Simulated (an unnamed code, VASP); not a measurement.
# ZrCu: VASP beside the unnamed code

One calculation is typed for both programs; each brings its own data sets. How far apart do they land? The cell is taken from a series of runs on this material, whose earlier steps may have relaxed, scaled, displaced or heated it; both programs get it as it stands.

Method: plane waves, with VASP 6.6.1 beside it; PBEsol, in the unnamed code.

## Step 1: The starting structure

The structure is orthorhombic, space group Cmmm (No. 65). Conventional cell: a = 6.497 Å, b = 6.873 Å, c = 2.976 Å, α = 90.00°, β = 90.00°, γ = 90.00°. Zr has 8 Cu at 2.75 to 2.88 Å and 2 Zr at 2.98 Å nearest. Cu has 3 Cu at 2.69 to 2.98 Å and 8 Zr at 2.75 to 2.88 Å nearest. Farther neighbours are not listed.

## Step 2: unnamed code: relaxation of cell and atoms, PBEsol

The unnamed code runs on its PAW soft_1 files.

The relaxed volume is the usual yardstick between codes: in a stiff, nearly cubic crystal its relative difference is about their pressure difference at one cell divided by the bulk modulus.

File input.yaml:

```yaml
crystal:
  lattice:
    - [3.2486887196, -3.4363728265, 0.0]
    - [3.2486887196, 3.4363728265, 0.0]
    - [0.0, 0.0, 2.9762625821]
  atoms:
    - { symbol: Zr, position: [0.2727691497, 0.7272308503, 0.5] }
    - { symbol: Zr, position: [0.7272308503, 0.2727691497, 0.5] }
    - { symbol: Cu, position: [0.2073235938, 0.2073235938, 0.0] }
    - { symbol: Cu, position: [0.7926764062, 0.7926764062, 0.0] }
kpoints:
  mp_grid: { grid: [10, 10, 14] }
hamiltonian:
  xc: pbesol
  pseudopotentials: { kind: paw, paw: { folder: soft_1 }, xc_functional: pbe }
scf:
  occupations: { method: methfessel_paxton, width: 0.2 }
output:
  forces: true
  stress: true
  eigenvalues: true
relax:
  adjacent_minimum: "off"
  f_tol: 0.001
  max_steps: 60
  cell: { stress_tol: 0.01 }
```

Command:

```sh
$ dft run input.yaml --threads 4 --pin off --max-ram 10240MiB --backend cpu --events-out ev --progress --plain --runs-dir out
```

Numbers of over 12 decimals in the logs are rounded to 6 here.

Log:

```text
Engine: dft, aarch64-unknown-linux-gnu
Pseudopotentials: kind: paw
Pseudopotential: Zr, paw, valence charge 12, recommended cutoff 420 eV (normal), soft_1/Zr.paw
Pseudopotential: Cu, paw, valence charge 19, recommended cutoff 420 eV (normal), soft_1/Cu.paw
Functional definition: PBEsol
  exchange = pbesol_x
  correlation = pbesol_c
Crystal: 4 atoms, lattice volume = 66.452 Å³
Basis set: ecut = 420 eV, 1293 PW (Γ), exchange–correlation on 64×64×40 points (8 copies of the dense FFT grid, shifted against one another)
Bands: 38, of which v1, the nominal top of the filled ones, is band 31 counted from 1 (30 counted from 0)
Symmetry: 8 space group operations
Space group: Cmmm (ITA 65), of the structure as read, at distance tolerance 4.1e-5 Å
k-points: 248 of 1400
Non-local potential: Zr, projectors of the file, l = 0: 3, l = 1: 2, l = 2: 2, l = 3: 1
Non-local potential: Cu, projectors of the file, l = 0: 3, l = 1: 2, l = 2: 3, l = 3: 1
PAW form: soft (Blöchl's): semilocal exchange-correlation on the pseudo side does not see the compensation charge
PAW frozen core: Zr, regenerated for the run's functional, and the local potential with it (the file was generated under x = pbe(κ = 0.804, μ = 0.219515), c = pbe(β = 0.066725))
PAW frozen core: Cu, regenerated for the run's functional, and the local potential with it (the file was generated under x = pbe(κ = 0.804, μ = 0.219515), c = pbe(β = 0.066725))
PAW one-centre angular grid: Zr, 590 points (default); XC on 64 Gauss nodes
PAW one-centre angular grid: Cu, 590 points (default); XC on 64 Gauss nodes
Initial density: superposition of atomic densities (chi_scale 0.1, normalization cell, long waves kept (reshape's long-wave potential 0.00 eV rms))
Initial wavefunctions: pseudopotential atomic-orbital guess
Functional: x = pbesol(κ = 0.804, μ = 0.123457), c = pbesol(β = 0.046)
SCF iter   1: F=—  HF=-21461.570839 eV  |F-HF|=—  |Δ(HF+E_count)|=         —  Δρ=9.63e-1  dr2=5.18e2  ethr=3.10e-3  ⟨swp⟩=5.0  Hψ=30145  notcnv=0
preconditioner: auto → Kerker (q_TF=auto, 2.697 Å⁻¹)  [metal: Δε(μ)=0.002 eV  Ē_g=4.063 eV  σ=0.200 eV  W_gap=0.01  n_scr=22 (ndim 8)  ℏωp=24.9 eV  f_vac=0.000  D(μ)=8.07/eV (n_scr^D=124)]
SCF iter   2: F=—  HF=-21440.019593 eV  |F-HF|=—  |Δ(HF+E_count)|=    2.16e1  S|Δr|=    0.00e0  Δρ=3.03e-1  dr2=6.27e1  ethr=3.10e-3  ⟨swp⟩=4.0  Hψ=25547  notcnv=0  defer=13
SCF iter   3: F=—  HF=-21436.411035 eV  |F-HF|=—  |Δ(HF+E_count)|=    3.61e0  S|Δr|=    0.00e0  Δρ=1.12e-1  dr2=1.06e1  ethr=3.10e-3  ⟨swp⟩=2.0  Hψ=15965  notcnv=0  defer=168
SCF iter   4: F=—  HF=-21435.654580 eV  |F-HF|=—  |Δ(HF+E_count)|=   7.56e-1  S|Δr|=    0.00e0  Δρ=5.00e-2  dr2=2.09e0  ethr=3.10e-3  ⟨swp⟩=2.2  Hψ=14909  notcnv=0  defer=177
SCF iter   5: F=—  HF=-21435.419240 eV  |F-HF|=—  |Δ(HF+E_count)|=   2.35e-1  S|Δr|=    0.00e0  Δρ=1.95e-2  dr2=3.10e-1  ethr=3.10e-3  ⟨swp⟩=1.9  Hψ=11971  notcnv=0  defer=240
SCF iter   6: F=—  HF=-21435.372770 eV  |F-HF|=—  |Δ(HF+E_count)|=   4.65e-2  S|Δr|=    0.00e0  Δρ=1.04e-2  dr2=6.35e-2  ethr=5.01e-4  ⟨swp⟩=1.6  Hψ=9720  notcnv=0  defer=239
SCF iter   7: F=—  HF=-21435.372235 eV  |F-HF|=—  |Δ(HF+E_count)|=   5.34e-4  S|Δr|=    0.00e0  Δρ=2.73e-3  dr2=3.50e-3  ethr=1.02e-4  ⟨swp⟩=1.9  Hψ=12375  notcnv=0  defer=248
SCF iter   8: F=—  HF=-21435.371579 eV  |F-HF|=—  |Δ(HF+E_count)|=   6.56e-4  S|Δr|=    0.00e0  Δρ=4.24e-4  dr2=1.11e-4  ethr=5.64e-6  ⟨swp⟩=2.0  Hψ=12149  notcnv=0  defer=252
SCF iter   9: F=—  HF=-21435.371569 eV  |F-HF|=—  |Δ(HF+E_count)|=   9.76e-6  S|Δr|=    0.00e0  Δρ=1.36e-4  dr2=1.06e-5  ethr=1.80e-7  ⟨swp⟩=2.0  Hψ=12969  notcnv=0  defer=253
SCF iter  10: F=—  HF=-21435.371584 eV  |F-HF|=—  |Δ(HF+E_count)|=   1.46e-5  S|Δr|=    0.00e0  Δρ=5.44e-5  dr2=1.86e-6  ethr=1.72e-8  ⟨swp⟩=1.1  Hψ=9313  notcnv=0  defer=256
SCF iter  11: F=-21435.371584 eV  HF=-21435.371584 eV  |F-HF|=1.86e-8  |Δ(HF+E_count)|=   2.66e-7  S|Δr|=    0.00e0  Δρ=5.70e-6  dr2=2.55e-8  ethr=1.61e-10  ⟨swp⟩=8.0  Hψ=40214  notcnv=0
the search or the solves at the SCF's close seem to have found levels that the self-consistency loop had missed (the run counts 1). By its estimate they hold under 1e-12 electrons; where the run keeps them, the occupations were computed again with them
SCF 1 converged in 11 iterations: F = -21435.371584 eV  dr2 = 2.55e-8
  greatest PAW one-centre occupation: 1.000 electrons in one spin orbital (limit 2), on the Cu atom at site 3 (counted from 0), in its partial waves of l = 0
relax step   1: F+E_penalty+E_count = -21435.37158374 eV  Δ(F+E_penalty+E_count) = +0.000e0 eV  max|allowed force component| = 5.287e-4 eV/Å  Δτ_max = 0.0000 Å  P = +0.003 GPa  Ω = 66.452 Å³  (11 SCF iters, dr2 threshold 1.00e-7 eV, accepted)
Initial density: handed on by an earlier stage of this run
Initial wavefunctions: pseudopotential atomic-orbital guess (no wavefunctions were taken with the density)
iter 1 solved again at ethr=5.80e-8 eV; its pass at ethr=3.10e-3 eV (dr2=3.60e-5 eV) is discarded
SCF iter   1: F=—  HF=-21435.371567 eV  |F-HF|=—  |Δ(HF+E_count)|=         —  Δρ=6.90e-6  dr2=3.16e-8  ethr=5.80e-8  ⟨swp⟩=3.0  Hψ=55554  notcnv=0
preconditioner: auto → Kerker (q_TF=auto, 2.697 Å⁻¹)  [metal: Δε(μ)=0.000 eV  Ē_g=12.026 eV  σ=0.200 eV  W_gap=0.00  n_scr=22 (ndim 8)  ℏωp=29.5 eV  f_vac=0.000  D(μ)=3.53/eV (n_scr^D=38)]
SCF iter   2: F=—  HF=-21435.371584 eV  |F-HF|=—  |Δ(HF+E_count)|=   1.67e-5  S|Δr|=    0.00e0  Δρ=2.17e-6  dr2=6.66e-9  ethr=5.10e-11  ⟨swp⟩=2.2  Hψ=15337  notcnv=0
SCF iter   3: F=—  HF=-21435.371584 eV  |F-HF|=—  |Δ(HF+E_count)|=   1.46e-9  S|Δr|=    0.00e0  Δρ=2.52e-6  dr2=3.90e-9  ethr=1.07e-11  ⟨swp⟩=2.0  Hψ=13073  notcnv=0
SCF iter   4: F=—  HF=-21435.371584 eV  |F-HF|=—  |Δ(HF+E_count)|=  5.64e-10  S|Δr|=    0.00e0  Δρ=5.11e-7  dr2=4.04e-10  ethr=6.28e-12  ⟨swp⟩=2.2  Hψ=11680  notcnv=0
SCF iter   5: F=—  HF=-21435.371584 eV  |F-HF|=—  |Δ(HF+E_count)|=  1.46e-11  S|Δr|=    0.00e0  Δρ=4.97e-7  dr2=9.89e-11  ethr=1.00e-12  ⟨swp⟩=2.0  Hψ=12928  notcnv=0
SCF iter   6: F=—  HF=-21435.371584 eV  |F-HF|=—  |Δ(HF+E_count)|=  1.46e-11  S|Δr|=    0.00e0  Δρ=1.14e-7  dr2=5.43e-12  ethr=1.00e-12  ⟨swp⟩=1.0  Hψ=9424  notcnv=0
SCF iter   7: F=-21435.371584 eV  HF=-21435.371584 eV  |F-HF|=3.64e-12  |Δ(HF+E_count)|=  3.64e-12  S|Δr|=    0.00e0  Δρ=1.15e-8  dr2=1.33e-13  ethr=1.00e-12  ⟨swp⟩=4.3  Hψ=32269  notcnv=0
SCF 2 converged in 7 iterations: F = -21435.371584 eV  dr2 = 1.33e-13
relax step   2: F+E_penalty+E_count = -21435.37158375 eV  Δ(F+E_penalty+E_count) = -1.421e-8 eV  max|allowed force component| = 5.240e-4 eV/Å  Δτ_max = 0.0000 Å  P = +0.003 GPa  Ω = 66.452 Å³  stress off target by 5.00e-3 GPa  SCF on the basis re-selected at this cell (its energy is not comparable with the rows above)  (7 SCF iters)
basis re-selected at this cell: Δ(F+E_penalty+E_count) = -1.421e-8 eV, ΔP = -0.000 GPa vs the last step (what re-selecting the basis moved, of the pressure what is left beyond the Pulay correction that the steps carried, after the strain that the cell walked since its last selection, with what the two solves' SCF thresholds leave and, on support functions, any second-order correction that the steps lacked; it is no m [...]
SCF converged after 7 iterations
Stability not checked: this state was not tested for a lower state beside it, because cold or Methfessel-Paxton smearing, or corrected tetrahedra, fill the levels in a way that the test cannot read (fill_not_monotonic; see scf.lower_state_search)
Free energy (F): -21435.371584 eV
Harris-Foulkes:  -21435.371584 eV  (|F-HF|=3.64e-12)
Internal energy: -21435.374766 eV  (E = F + TS)
E sigma→0 (E₀):  -21435.372379 eV
Entropy (-TS):   0.003182 eV (0.795 meV/atom)
Fermi energy:    15.560565 eV
--- Per-component energies (eV) ---
  E_band       = -931.788914
  E_kinetic    = 1161.928435
  E_local      = -11602.884899  (includes V_loc(G=0)·N_el)
  E_nonlocal   = 1926.372370
  E_hartree    = 4895.867851
  E_xc         = -446.860222
  E_vxc        = -545.705041  (∫ρ·V_xc dr)
  E_paw        = -9372.697013  (= ΣΔE_a)
  E_vpaw       = -1663.237327  (= ΣTr[D̂ρ^β])
  E_aug_tail   = 0.001839  (compensation charges beyond the density's cutoff)
  E_ewald      = -7997.846973
  E_core_change = 0.743847  (= ΣΔE_core)
  E_smearing   = 0.003182  (= −TS)
  E_closure    = 0.000000  (closes the sum)
  Σ components = -21435.371584   (vs F -21435.371584, Δ=0.00e0)
--- Forces (eV/Å), atoms counted from 1 ---
  atom   1  Zr     0.00000000     0.00014782     0.00000000
  atom   2  Zr    -0.00000000    -0.00014782     0.00000000
  atom   3  Cu    -0.00052398     0.00000000     0.00000000
  atom   4  Cu     0.00052398    -0.00000000     0.00000000
  max |Σ_I F_I| component: 0.00e0 eV/Å
--- Stress (GPa, compression-positive) ---
        0.000709       0.000000      -0.000000
        0.000000       0.005005       0.000000
       -0.000000       0.000000       0.002884
  P = ⅓ Tr σ = 0.0029 GPa (0.029 kbar)
--- Band table (eV; the first three rows and the last of 248) ---
  k-point 0: bands = [... 27 lower, 13.1666, 15.0117, 15.2570, 15.3150, 15.8806, 15.9181, 19.0440, 19.0566, ... 3 higher]
  k-point 1: bands = [... 27 lower, 13.1786, 15.1067, 15.1898, 15.4857, 15.6596, 15.7748, 18.8197, 19.0509, ... 3 higher]
  k-point 2: bands = [... 27 lower, 13.2129, 14.8667, 15.1342, 15.3425, 15.6291, 16.0079, 18.1343, 19.0107, ... 3 higher]
  k-point 247: bands = [... 27 lower, 13.7678, 15.5859, 16.1729, 16.1933, 16.6158, 16.8654, 16.9328, 17.7837, ... 3 higher]
--- Relaxed structure (1 steps of the walk, 1 accepted, 1 SCFs on fresh bases) ---
  F+E_penalty+E_count = -21435.37158375 eV   max|allowed force component| = 5.240e-4 eV/Å   (the final SCF, on the basis selected at the relaxed cell)
  cell:  # Å, volume = 66.4522 Å³
    - [3.2486887196, -3.4363728265, 0.0]
    - [3.2486887196, 3.4363728265, 0.0]
    - [0.0, 0.0, 2.9762625821]
  atoms:
    - { symbol: Zr, position: [0.272769, 0.727231, 0.5] }
    - { symbol: Zr, position: [0.727231, 0.272769, 0.5] }
    - { symbol: Cu, position: [0.207324, 0.207324, 0.0] }
    - { symbol: Cu, position: [0.7926764062, 0.7926764062, 0.0] }
```

It took 20 s on 4 threads of Arm Neoverse V1, shared host; peak memory 0.78 GiB.

In the SCF lines HF is the Harris–Foulkes energy and dr2 the Hartree energy of the density residual, in eV; the loop may stop once dr2 is under the threshold and the program's other checks hold. Hψ counts applications of the Hamiltonian.

(Part 1 of 2 ends here.)

[Lines on the potential files, build, host, timing and source positions are cut from VASP's logs without a mark.]

[Logs are printed without paths, hosts, clocks, repeated set-up lines and the standing remarks that a program may print on its own settings, such as how far it seeks lower states.]

[Hosts, paths, dates, database ids (printed as entryN), source tags and the programs' standing remarks are cut or masked in the printed files.]

[VASP runs that did not converge can be left out without a line of their own.]
